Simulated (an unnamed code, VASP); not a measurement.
## In13O20 (partly crystallised In2O3): VASP beside the unnamed code

Aim: how closely do two programs agree when they are given the same cell, functional and k mesh? Of the first pair: The structure shown is the start of the unnamed-code relaxation below; VASP solves that cell, so the two are compared at the walk's first step.

Calculated with the unnamed code; plane waves, with VASP 6.6.1 beside it; revPBE.

## (1) Set-up

The cell holds 99 atoms: 39 In and 60 O. Cell: a = 11.162 Å, b = 11.162 Å, c = 11.162 Å, α = 90.0°, β = 90.0°, γ = 90.0°. It derives from In2O3 (partly crystallised In2O3). As first built, before any earlier steps moved the atoms or strained the cell (in the runner's words): 100 atoms (40 Sc, 60 O) placed at random at 3.63 g/cm^3, melted at 5000 K for 10 ps at fixed volume with the Morse and Coulomb pair potential with partial charges (Pedone, Malavasi, Menziani, Cormack and Segre, J. Phys. Chem. B 110, 11780 (2006)). Quenched from 5000 K to 300 K at 20 K/ps and fixed volume, held 10 ps at zero pressure, then minimised at fixed cell. Then Sc was replaced by In and the cell scaled by 1.038 (the potential has no terms for the new elements, so the cell is a start for a DFT relaxation). Nearest the centre at fractional (0.720, 0.392, 0.565): O58 at 2.13 Å, O96 at 2.18 Å, O77 at 2.27 Å, O93 at 2.28 Å, O54 at 2.33 Å, O48 at 2.47 Å, In23 at 3.41 Å, In26 at 3.42 Å.

## (2) the unnamed code: relaxation, revPBE

The unnamed code runs on its PAW soft_1 files.

The two programs are compared at the cell with which this relaxation starts, whose forces are those of its first step.

Input file input.yaml:

```yaml
crystal:
  lattice:
    - [11.16156, 0.0, 0.0]
    - [0.0, 11.16156, 0.0]
    - [0.0, 0.0, 11.16156]
  atoms:
    - { symbol: In, position: [0.90882, 0.38719, 0.97988] }
    - { symbol: In, position: [0.01472, 0.39762, 0.70438] }
[... 1 atom line left out ...]
    - { symbol: In, position: [0.57548, 0.36858, 0.15126] }
    - { symbol: In, position: [0.85657, 0.64677, 0.77976] }
[... 1 atom line left out ...]
    - { symbol: In, position: [0.80113, 0.14461, 0.73747] }
[... 3 atom lines left out ...]
    - { symbol: In, position: [0.57778, 0.65215, 0.70258] }
[... 5 atom lines left out ...]
    - { symbol: In, position: [0.90725, 0.61029, 0.45032] }
[... 5 atom lines left out ...]
    - { symbol: In, position: [0.62595, 0.61314, 0.37767] }
    - { symbol: In, position: [0.41659, 0.38071, 0.45831] }
[... 1 atom line left out ...]
    - { symbol: In, position: [0.6679, 0.13964, 0.39931] }
    - { symbol: In, position: [0.57496, 0.4016, 0.86738] }
[... 2 atom lines left out ...]
    - { symbol: In, position: [0.29828, 0.41847, 0.77379] }
[... 2 atom lines left out ...]
    - { symbol: In, position: [0.96594, 0.12923, 0.48825] }
[... 2 atom lines left out ...]
    - { symbol: In, position: [0.12936, 0.35704, 0.30776] }
    - { symbol: In, position: [0.51296, 0.16407, 0.6607] }
[... 1 atom line left out ...]
    - { symbol: In, position: [0.84757, 0.35901, 0.24449] }
    - { symbol: O, position: [0.69856, 0.54537, 0.83049] }
[... 6 atom lines left out ...]
    - { symbol: O, position: [0.75607, 0.45541, 0.09202] }
    - { symbol: O, position: [0.55882, 0.26238, 0.48749] }
[... 2 atom lines left out ...]
    - { symbol: O, position: [0.16163, 0.53114, 0.69289] }
    - { symbol: O, position: [0.66535, 0.03354, 0.65167] }
    - { symbol: O, position: [0.02506, 0.74867, 0.53108] }
    - { symbol: O, position: [0.77786, 0.47447, 0.38276] }
[... 2 atom lines left out ...]
    - { symbol: O, position: [0.6247, 0.25195, 0.99071] }
    - { symbol: O, position: [0.59217, 0.53218, 0.55255] }
[... 2 atom lines left out ...]
    - { symbol: O, position: [0.50881, 0.47991, 0.29719] }
[... 2 atom lines left out ...]
    - { symbol: O, position: [0.91426, 0.00951, 0.64537] }
    - { symbol: O, position: [0.75885, 0.73476, 0.44235] }
    - { symbol: O, position: [0.97911, 0.22729, 0.32027] }
[... 4 atom lines left out ...]
    - { symbol: O, position: [0.69538, 0.23432, 0.23982] }
[... 1 atom line left out ...]
    - { symbol: O, position: [0.40101, 0.30686, 0.89861] }
    - { symbol: O, position: [0.35853, 0.29639, 0.63554] }
[... 1 atom line left out ...]
    - { symbol: O, position: [0.07448, 0.25817, 0.58878] }
    - { symbol: O, position: [0.64618, 0.28963, 0.72436] }
[... 1 atom line left out ...]
    - { symbol: O, position: [0.06547, 0.51212, 0.40253] }
[... 2 atom lines left out ...]
    - { symbol: O, position: [0.44871, 0.53868, 0.78387] }
    - { symbol: O, position: [0.98078, 0.52119, 0.86491] }
[... 1 atom line left out ...]
    - { symbol: O, position: [0.39006, 0.04335, 0.57751] }
    - { symbol: O, position: [0.90034, 0.28551, 0.81093] }
[... 2 atom lines left out ...]
    - { symbol: O, position: [0.48081, 0.7456, 0.3649] }
    - { symbol: O, position: [0.73981, 0.77876, 0.69946] }
[... 2 atom lines left out ...]
    - { symbol: O, position: [0.87513, 0.51203, 0.62304] }
[... 2 atom lines left out ...]
    - { symbol: O, position: [0.79936, 0.21766, 0.52524] }
    - { symbol: O, position: [0.33302, 0.54314, 0.45978] }
[... 1 atom line left out ...]
    - { symbol: O, position: [0.65549, 0.95662, 0.38535] }
kpoints:
  mp_grid: { grid: [1, 1, 1] }
hamiltonian:
  xc: revpbe
  pseudopotentials: { kind: paw, paw: { folder: soft_1 } }
scf:
  occupations: { method: fermi_dirac, width: 0.05 }
output:
  forces: true
  eigenvalues: true
relax:
  f_tol: 0.05
  max_steps: 90
```

Command:

```console
$ dft run input.yaml --threads 4 --pin off --max-ram 8192MiB --backend cpu --events-out ev --progress --plain --runs-dir out
```

Numbers of over 12 decimals in the logs are rounded to 6 here.

The log of the run:

```text
Engine: dft, x86_64-unknown-linux-gnu
Pseudopotentials: kind: paw
Pseudopotential: In, paw, valence charge 13, recommended cutoff 420 eV (normal), soft_1/In.paw
Pseudopotential: O, paw, valence charge 6, recommended cutoff 420 eV (normal), soft_1/O.paw
Functional definition: revPBE
  parameter kappa = 1.245
  parameter beta = 0.066725
  exchange = pbe_x(kappa = kappa, mu = beta*pi^2/3)
  correlation = pbe_c(beta = beta)
Crystal: 99 atoms, lattice volume = 1390.512 Å³
Basis set: ecut = 420 eV, 27201 PW (Γ), exchange–correlation on 150×150×150 points (8 copies of the dense FFT grid, shifted against one another)
Bands: 533, of which v1, the nominal top of the filled ones, is band 434 counted from 1 (433 counted from 0)
Symmetry: 1 space group operations
Space group: P1 (ITA 1), of the structure as read, at distance tolerance 1.1e-4 Å
k-points: 1
Non-local potential: In, projectors of the file, l = 0: 2, l = 1: 2, l = 2: 2, l = 3: 1
Non-local potential: O, projectors of the file, l = 0: 2, l = 1: 2, l = 2: 1
PAW form: soft (Blöchl's): semilocal exchange-correlation on the pseudo side does not see the compensation charge
PAW frozen core: In, regenerated for the run's functional, and the local potential with it (the file was generated under x = pbe(κ = 0.804, μ = 0.219515), c = pbe(β = 0.066725))
PAW frozen core: O, regenerated for the run's functional, and the local potential with it (the file was generated under x = pbe(κ = 0.804, μ = 0.219515), c = pbe(β = 0.066725))
PAW one-centre angular grid: In, 590 points (default); XC on 64 Gauss nodes
PAW one-centre angular grid: O, 110 points (default); XC on 64 Gauss nodes
Initial density: superposition of atomic densities (chi_scale 0.1, normalization cell, long waves kept (reshape's long-wave potential 0.45 eV rms))
Initial wavefunctions: pseudopotential atomic-orbital guess
Functional: x = revpbe(κ = 1.245, μ = 0.219515), c = pbe(β = 0.066725)
SCF iter   1: F=—  HF=-252674.207116 eV  |F-HF|=—  |Δ(HF+E_count)|=         —  Δρ=7.75e-2  dr2=1.00e2  ethr=3.10e-3  ⟨swp⟩=6.0  Hψ=1981  notcnv=0
preconditioner: auto → LDOS  [metal: Δε(μ)=0.060 eV  Ē_g=16.153 eV  σ=0.050 eV  W_gap=0.28  n_scr=388 (ndim 8)  ℏωp=29.3 eV  f_vac=0.015  D(μ)=27.42/eV (n_scr^D=170)  β→1.0]
SCF iter   2: F=—  HF=-252670.750117 eV  |F-HF|=—  |Δ(HF+E_count)|=    3.46e0  Δρ=6.33e-2  dr2=6.02e1  ethr=3.10e-3  ⟨swp⟩=3.0  Hψ=1062  notcnv=0  defer=91
SCF iter   3: F=—  HF=-252662.997539 eV  |F-HF|=—  |Δ(HF+E_count)|=    7.75e0  Δρ=3.07e-2  dr2=2.03e1  ethr=3.10e-3  ⟨swp⟩=2.0  Hψ=1055  notcnv=0  defer=91
SCF iter   4: F=—  HF=-252663.987589 eV  |F-HF|=—  |Δ(HF+E_count)|=   9.90e-1  Δρ=5.79e-2  dr2=8.94e1  ethr=2.34e-3  ⟨swp⟩=4.0  Hψ=838  notcnv=0  defer=91  recentre
SCF iter   5: F=—  HF=-252661.620287 eV  |F-HF|=—  |Δ(HF+E_count)|=    2.37e0  Δρ=2.28e-2  dr2=1.12e1  ethr=2.34e-3  ⟨swp⟩=2.0  Hψ=1045  notcnv=0  defer=91
SCF iter   6: F=—  HF=-252661.151550 eV  |F-HF|=—  |Δ(HF+E_count)|=   4.69e-1  Δρ=1.62e-2  dr2=6.14e0  ethr=1.29e-3  ⟨swp⟩=1.0  Hψ=442  notcnv=0  defer=91
SCF iter   7: F=—  HF=-252660.759247 eV  |F-HF|=—  |Δ(HF+E_count)|=   3.92e-1  Δρ=1.49e-2  dr2=6.04e0  ethr=7.08e-4  ⟨swp⟩=2.0  Hψ=450  notcnv=0  defer=91
SCF iter   8: F=—  HF=-252660.563293 eV  |F-HF|=—  |Δ(HF+E_count)|=   1.96e-1  Δρ=7.01e-3  dr2=1.09e0  ethr=6.97e-4  ⟨swp⟩=1.0  Hψ=442  notcnv=0  defer=91
SCF iter   9: F=—  HF=-252660.593832 eV  |F-HF|=—  |Δ(HF+E_count)|=   3.05e-2  Δρ=9.49e-3  dr2=2.19e0  ethr=1.25e-4  ⟨swp⟩=2.0  Hψ=443  notcnv=0  defer=91
SCF iter  10: F=—  HF=-252660.732215 eV  |F-HF|=—  |Δ(HF+E_count)|=   1.38e-1  Δρ=2.11e-2  dr2=9.33e0  ethr=1.25e-4  ⟨swp⟩=2.0  Hψ=995  notcnv=0  defer=91  recentre
SCF iter  11: F=—  HF=-252660.596160 eV  |F-HF|=—  |Δ(HF+E_count)|=   1.36e-1  Δρ=1.02e-2  dr2=2.10e0  ethr=1.25e-4  ⟨swp⟩=2.0  Hψ=829  notcnv=0  defer=91
SCF iter  12: F=—  HF=-252660.544887 eV  |F-HF|=—  |Δ(HF+E_count)|=   5.13e-2  Δρ=8.39e-3  dr2=1.42e0  ethr=1.25e-4  ⟨swp⟩=1.0  Hψ=442  notcnv=0  defer=91
SCF iter  13: F=—  HF=-252660.501091 eV  |F-HF|=—  |Δ(HF+E_count)|=   4.38e-2  Δρ=4.87e-3  dr2=4.87e-1  ethr=1.25e-4  ⟨swp⟩=1.0  Hψ=442  notcnv=0  defer=91
SCF iter  14: F=—  HF=-252660.487595 eV  |F-HF|=—  |Δ(HF+E_count)|=   1.35e-2  Δρ=1.91e-3  dr2=7.44e-2  ethr=5.62e-5  ⟨swp⟩=1.0  Hψ=442  notcnv=0  defer=91
SCF iter  15: F=—  HF=-252660.485725 eV  |F-HF|=—  |Δ(HF+E_count)|=   1.87e-3  Δρ=8.85e-4  dr2=1.44e-2  ethr=8.59e-6  ⟨swp⟩=1.0  Hψ=442  notcnv=0  defer=91
SCF iter  16: F=—  HF=-252660.482944 eV  |F-HF|=—  |Δ(HF+E_count)|=   2.78e-3  Δρ=4.49e-4  dr2=3.52e-3  ethr=1.66e-6  ⟨swp⟩=2.0  Hψ=534  notcnv=0  defer=91
SCF iter  17: F=—  HF=-252660.482923 eV  |F-HF|=—  |Δ(HF+E_count)|=   2.10e-5  Δρ=3.76e-4  dr2=2.75e-3  ethr=4.06e-7  ⟨swp⟩=2.0  Hψ=822  notcnv=0  defer=91
[...]
--- Relaxed structure (6 steps of the walk, 6 accepted, 0 SCFs on fresh bases) ---
  F+E_penalty+E_count = -252662.20337808 eV   max|allowed force component| = 3.671e-2 eV/Å
  atoms:
    - { symbol: In, position: [0.924163, 0.382426, 0.973313] }
    - { symbol: In, position: [0.00370629, 0.406495, 0.691099] }
    - { symbol: In, position: [0.769538, 0.903881, 0.547520] }
    - { symbol: In, position: [0.570714, 0.366111, 0.155164] }
    - { symbol: In, position: [0.858067, 0.652583, 0.778487] }
    - { symbol: In, position: [0.300647, 0.120671, 0.242963] }
    - { symbol: In, position: [0.791293, 0.154318, 0.726170] }
    - { symbol: In, position: [0.359830, 0.614879, 0.282206] }
    - { symbol: In, position: [0.408960, 0.653687, 0.950964] }
    - { symbol: In, position: [0.126615, 0.653828, 0.877671] }
    - { symbol: In, position: [0.580037, 0.646342, 0.697592] }
    - { symbol: In, position: [0.012777, 0.103222, 0.163789] }
    - { symbol: In, position: [0.185074, 0.630767, 0.525715] }
    - { symbol: In, position: [0.464144, 0.134873, 0.989576] }
    - { symbol: In, position: [0.166971, 0.126866, 0.902854] }
    - { symbol: In, position: [0.800926, 0.850807, 0.271706] }
    - { symbol: In, position: [0.907278, 0.615174, 0.449612] }
    - { symbol: In, position: [0.221407, 0.872977, 0.066377] }
    - { symbol: In, position: [0.630333, 0.908985, 0.812036] }
    - { symbol: In, position: [0.407283, 0.874489, 0.479630] }
    - { symbol: In, position: [0.914052, 0.893739, 0.953580] }
    - { symbol: In, position: [0.080276, 0.614152, 0.203668] }
    - { symbol: In, position: [0.634221, 0.615262, 0.371504] }
    - { symbol: In, position: [0.456177, 0.401561, 0.488719] }
[...]
- { symbol: In, position: [0.344627, 0.907522, 0.746171] }
    - { symbol: In, position: [0.964619, 0.130971, 0.488377] }
    - { symbol: In, position: [0.268368, 0.364151, 0.052334] }
    - { symbol: In, position: [0.071856, 0.902323, 0.653978] }
    - { symbol: In, position: [0.133512, 0.354234, 0.316778] }
    - { symbol: In, position: [0.506836, 0.155335, 0.659030] }
    - { symbol: In, position: [0.516664, 0.867378, 0.203786] }
    - { symbol: In, position: [0.849865, 0.363790, 0.238649] }
    - { symbol: O, position: [0.697986, 0.546703, 0.828302] }
    - { symbol: O, position: [0.529022, 0.514262, 0.030643] }
    - { symbol: O, position: [0.665213, 0.736056, 0.190887] }
    - { symbol: O, position: [0.298587, 0.046916, 0.027317] }
    - { symbol: O, position: [0.773525, 0.019562, 0.888278] }
    - { symbol: O, position: [0.953746, 0.732571, 0.283079] }
    - { symbol: O, position: [0.567163, 0.752507, 0.906188] }
    - { symbol: O, position: [0.764795, 0.454901, 0.078620] }
    - { symbol: O, position: [0.524901, 0.229872, 0.477454] }
    - { symbol: O, position: [0.476136, 0.031929, 0.824047] }
    - { symbol: O, position: [0.191924, 0.033481, 0.742972] }
    - { symbol: O, position: [0.162759, 0.531731, 0.694252] }
    - { symbol: O, position: [0.658430, 0.025433, 0.650397] }
    - { symbol: O, position: [0.031209, 0.754771, 0.528566] }
    - { symbol: O, position: [0.788913, 0.500520, 0.353055] }
    - { symbol: O, position: [0.147121, 0.310219, 0.895230] }
    - { symbol: O, position: [0.060047, 0.00301822, 0.991282] }
    - { symbol: O, position: [0.620275, 0.253674, 0.996981] }
    - { symbol: O, position: [0.581505, 0.538993, 0.541894] }
    - { symbol: O, position: [0.163784, 0.232000, 0.154180] }
    - { symbol: O, position: [0.264596, 0.239206, 0.390769] }
    - { symbol: O, position: [0.512387, 0.480750, 0.298200] }
    - { symbol: O, position: [0.904494, 0.962032, 0.396619] }
    - { symbol: O, position: [0.492146, 0.814931, 0.653729] }
[...]
- { symbol: O, position: [0.259739, 0.530131, 0.943643] }
    - { symbol: O, position: [0.891758, 0.543087, 0.624293] }
    - { symbol: O, position: [0.412039, 0.253606, 0.147853] }
    - { symbol: O, position: [0.279115, 0.789165, 0.882974] }
    - { symbol: O, position: [0.798309, 0.206243, 0.530132] }
    - { symbol: O, position: [0.326154, 0.529665, 0.457036] }
    - { symbol: O, position: [1.002897, 0.446049, 0.149823] }
    - { symbol: O, position: [0.662126, 0.963589, 0.375055] }
```

The job ended after 92 s (4 threads of Intel Xeon 6975P-C (Granite Rapids), shared host; peak memory 2.2 GiB).

## (3) VASP: single point, revPBE, start cell, pair 1

The same cell, functional, mesh and smearing now go to VASP, with its own data sets.

Lines of VASP's logs that name or quote its potential files are left out.

Input file INCAR:

```
SYSTEM = In13O20
PREC = Accurate
ENCUT = 520
EDIFF = 1E-06
NELM = 120
ISMEAR = -1
SIGMA = 0.05
LREAL = Auto
ALGO = Normal
GGA = RE
NBANDS = 504
LORBIT = 11
LWAVE = .FALSE.
LCHARG = .FALSE.
ISIF = 2
LASPH = .TRUE.
GGA_COMPAT = .FALSE.
NCORE = 2
```

Input file POSCAR:

```
In13O20
1.0
   11.1615600000      0.0000000000      0.0000000000
    0.0000000000     11.1615600000      0.0000000000
    0.0000000000      0.0000000000     11.1615600000
In O
39 60
Direct
    0.9088156136      0.3871860206      0.9798809485
    0.0147201646      0.3976236297      0.7043818248
[... 1 atom line left out ...]
    0.5754840721      0.3685775107      0.1512602181
    0.8565738123      0.6467733901      0.7797565932
[... 1 atom line left out ...]
    0.8011335333      0.1446124019      0.7374685976
[... 3 atom lines left out ...]
    0.5777776583      0.6521489828      0.7025810012
[... 5 atom lines left out ...]
    0.9072477324      0.6102910346      0.4503223564
[... 5 atom lines left out ...]
    0.6259519279      0.6131400987      0.3776712216
    0.4165905124      0.3807084314      0.4583140708
[... 1 atom line left out ...]
    0.6678994692      0.1396399786      0.3993079820
    0.5749644315      0.4016015682      0.8673787535
[... 2 atom lines left out ...]
    0.2982826773      0.4184719699      0.7737896853
[... 2 atom lines left out ...]
    0.9659402449      0.1292292475      0.4882471626
[... 2 atom lines left out ...]
    0.1293636373      0.3570379051      0.3077616391
    0.5129569702      0.1640720473      0.6606961751
[... 1 atom line left out ...]
    0.8475696946      0.3590089557      0.2444909135
    0.6985582660      0.5453717939      0.8304932285
[... 6 atom lines left out ...]
    0.7560681482      0.4554112508      0.0920211870
    0.5588197349      0.2623826777      0.4874856203
[... 2 atom lines left out ...]
    0.1616261526      0.5311443920      0.6928870158
    0.6653460627      0.0335436982      0.6516741387
    0.0250592211      0.7486677490      0.5310816768
    0.7778572171      0.4744677267      0.3827601160
[... 2 atom lines left out ...]
    0.6246976229      0.2519540279      0.9907127677
    0.5921663280      0.5321836732      0.5525482101
[... 2 atom lines left out ...]
    0.5088088045      0.4799060346      0.2971896402
[... 2 atom lines left out ...]
    0.9142628808      0.0095058397      0.6453667767
    0.7588544970      0.7347628826      0.4423485606
    0.9791104469      0.2272890169      0.3202688513
[... 4 atom lines left out ...]
    0.6953777071      0.2343220840      0.2398231072
[... 1 atom line left out ...]
    0.4010102530      0.3068567476      0.8986109469
    0.3585341117      0.2963922606      0.6355384014
[... 1 atom line left out ...]
    0.0744788363      0.2581717968      0.5887797046
    0.6461820749      0.2896279732      0.7243611108
[... 1 atom line left out ...]
    0.0654657593      0.5121237533      0.4025333376
[... 2 atom lines left out ...]
    0.4487096786      0.5386791810      0.7838689215
    0.9807768807      0.5211905863      0.8649059809
[... 1 atom line left out ...]
    0.3900619627      0.0433541548      0.5775088787
    0.9003400958      0.2855066854      0.8109260713
[... 2 atom lines left out ...]
    0.4808109261      0.7456036611      0.3649041890
    0.7398069804      0.7787621085      0.6994631575
[... 2 atom lines left out ...]
    0.8751285663      0.5120341601      0.6230401485
[... 2 atom lines left out ...]
    0.7993595877      0.2176577468      0.5252401994
    0.3330179652      0.5431409230      0.4597833995
[... 1 atom line left out ...]
    0.6554908095      0.9566225510      0.3853493598
```

Input file KPOINTS:

```
Automatic mesh
0
Gamma
1 1 1
0 0 0
```

Potentials, in the order of the species: In_d and O (PBE family, release 64).

Command:

```console
$ mpirun -np 8 vasp_gam
```

The log of the run:

```text
[banner, memory and clock lines left out]
running    8 mpi-ranks, on    1 nodes
[...]
|                                                                             |
|               ----> ADVICE to this user running VASP <----                  |
|                                                                             |
|     You enforced a specific xc type in the INCAR file but a different       |
|     [... a line on the potential file left out ...]
|     I HOPE YOU KNOW WHAT YOU ARE DOING!                                     |
|                                                                             |

 LDA part: xc-table for (Slater+PW92), standard interpolation
 POSCAR, INCAR and KPOINTS ok, starting setup
[...]
entering main loop
       N       E                     dE             d eps       ncg     rms          rms(c)
DAV:   1     0.214086996092E+05    0.21409E+05   -0.36854E+05  1008   0.276E+03
DAV:   2     0.594705807769E+04   -0.15462E+05   -0.14946E+05  1008   0.870E+02
DAV:   3     0.564982893309E+03   -0.53821E+04   -0.50752E+04  1016   0.390E+02
DAV:   4    -0.535242292582E+03   -0.11002E+04   -0.10645E+04  1392   0.174E+02
[...]
DAV:  30    -0.501167493980E+03   -0.13482E-05   -0.82756E-06   856   0.796E-03    0.176E-02
DAV:  31    -0.501167492715E+03    0.12649E-05   -0.73528E-06   744   0.598E-03    0.756E-03
DAV:  32    -0.501167493370E+03   -0.65492E-06   -0.26590E-06   648   0.436E-03
   1 F= -.50116749E+03 E0= -.50100234E+03  d E =-.330311E+00
```

From OUTCAR (step 3):

```text
  FREE ENERGIE OF THE ION-ELECTRON SYSTEM (eV)
  ---------------------------------------------------
  free  energy   TOTEN  =      -501.1674933696 eV

  energy  without entropy=     -500.8371828172  energy(sigma->0) =     -501.00233809
```

The run ends at a pressure of 0.40 GPa, with forces up to 1.5 eV/Å.

## (4) Differences

Known differences besides the potentials themselves: the cutoff is 420 eV in the unnamed code and 520 eV in VASP (PREC = Accurate, projectors in real space); the unnamed code makes its cores anew for this functional, VASP keeps those of its PBE data sets. Total energies have different zeros and are not compared.

Forces on 9 of the 99 atoms, those with the largest forces and the largest differences (eV/Å; atoms numbered as in POSCAR):

```
atom         unnamed x, y, z            VASP x, y, z
In17   -0.801, -0.785, 0.524   -0.788, -0.764, 0.511
In24    1.028, -0.369, 0.235    1.036, -0.369, 0.236
In26     0.162, 0.939, 0.627     0.156, 0.926, 0.630
 O54    0.363, 0.717, -0.864    0.342, 0.707, -0.854
 O55   -0.031, 0.018, -0.032   -0.051, 0.056, -0.051
 O77   -0.476, -0.838, 0.795   -0.450, -0.831, 0.791
 O93     0.919, 1.105, 0.412     0.900, 1.111, 0.407
 O96   0.297, -1.045, -0.208   0.283, -1.012, -0.181
 O99  -0.027, -0.269, -0.126  -0.048, -0.303, -0.144
```

The forces differ by 12 meV/Å r.m.s., which is 4.5 % of the r.m.s. force of 0.264 eV/Å (both taken over all components).

## (5) the unnamed code: relaxation, revPBE

This run makes the geometry at which the two programs are then compared.

The structure compared here is the end of the unnamed-code relaxation.

This is the run of step 2 again, met here at its other cell.

(Continued in part 2 of 2.)

[Lines on the potential files, build, host, timing and source positions are cut from VASP's logs without a mark.]

[Logs are printed without paths, hosts, clocks, repeated set-up lines and the standing remarks that a program may print on its own settings, such as how far it seeks lower states.]

[Hosts, paths, dates, database ids (printed as entryN), source tags and the programs' standing remarks are cut or masked in the printed files.]

[VASP runs that did not converge can be left out without a line of their own.]
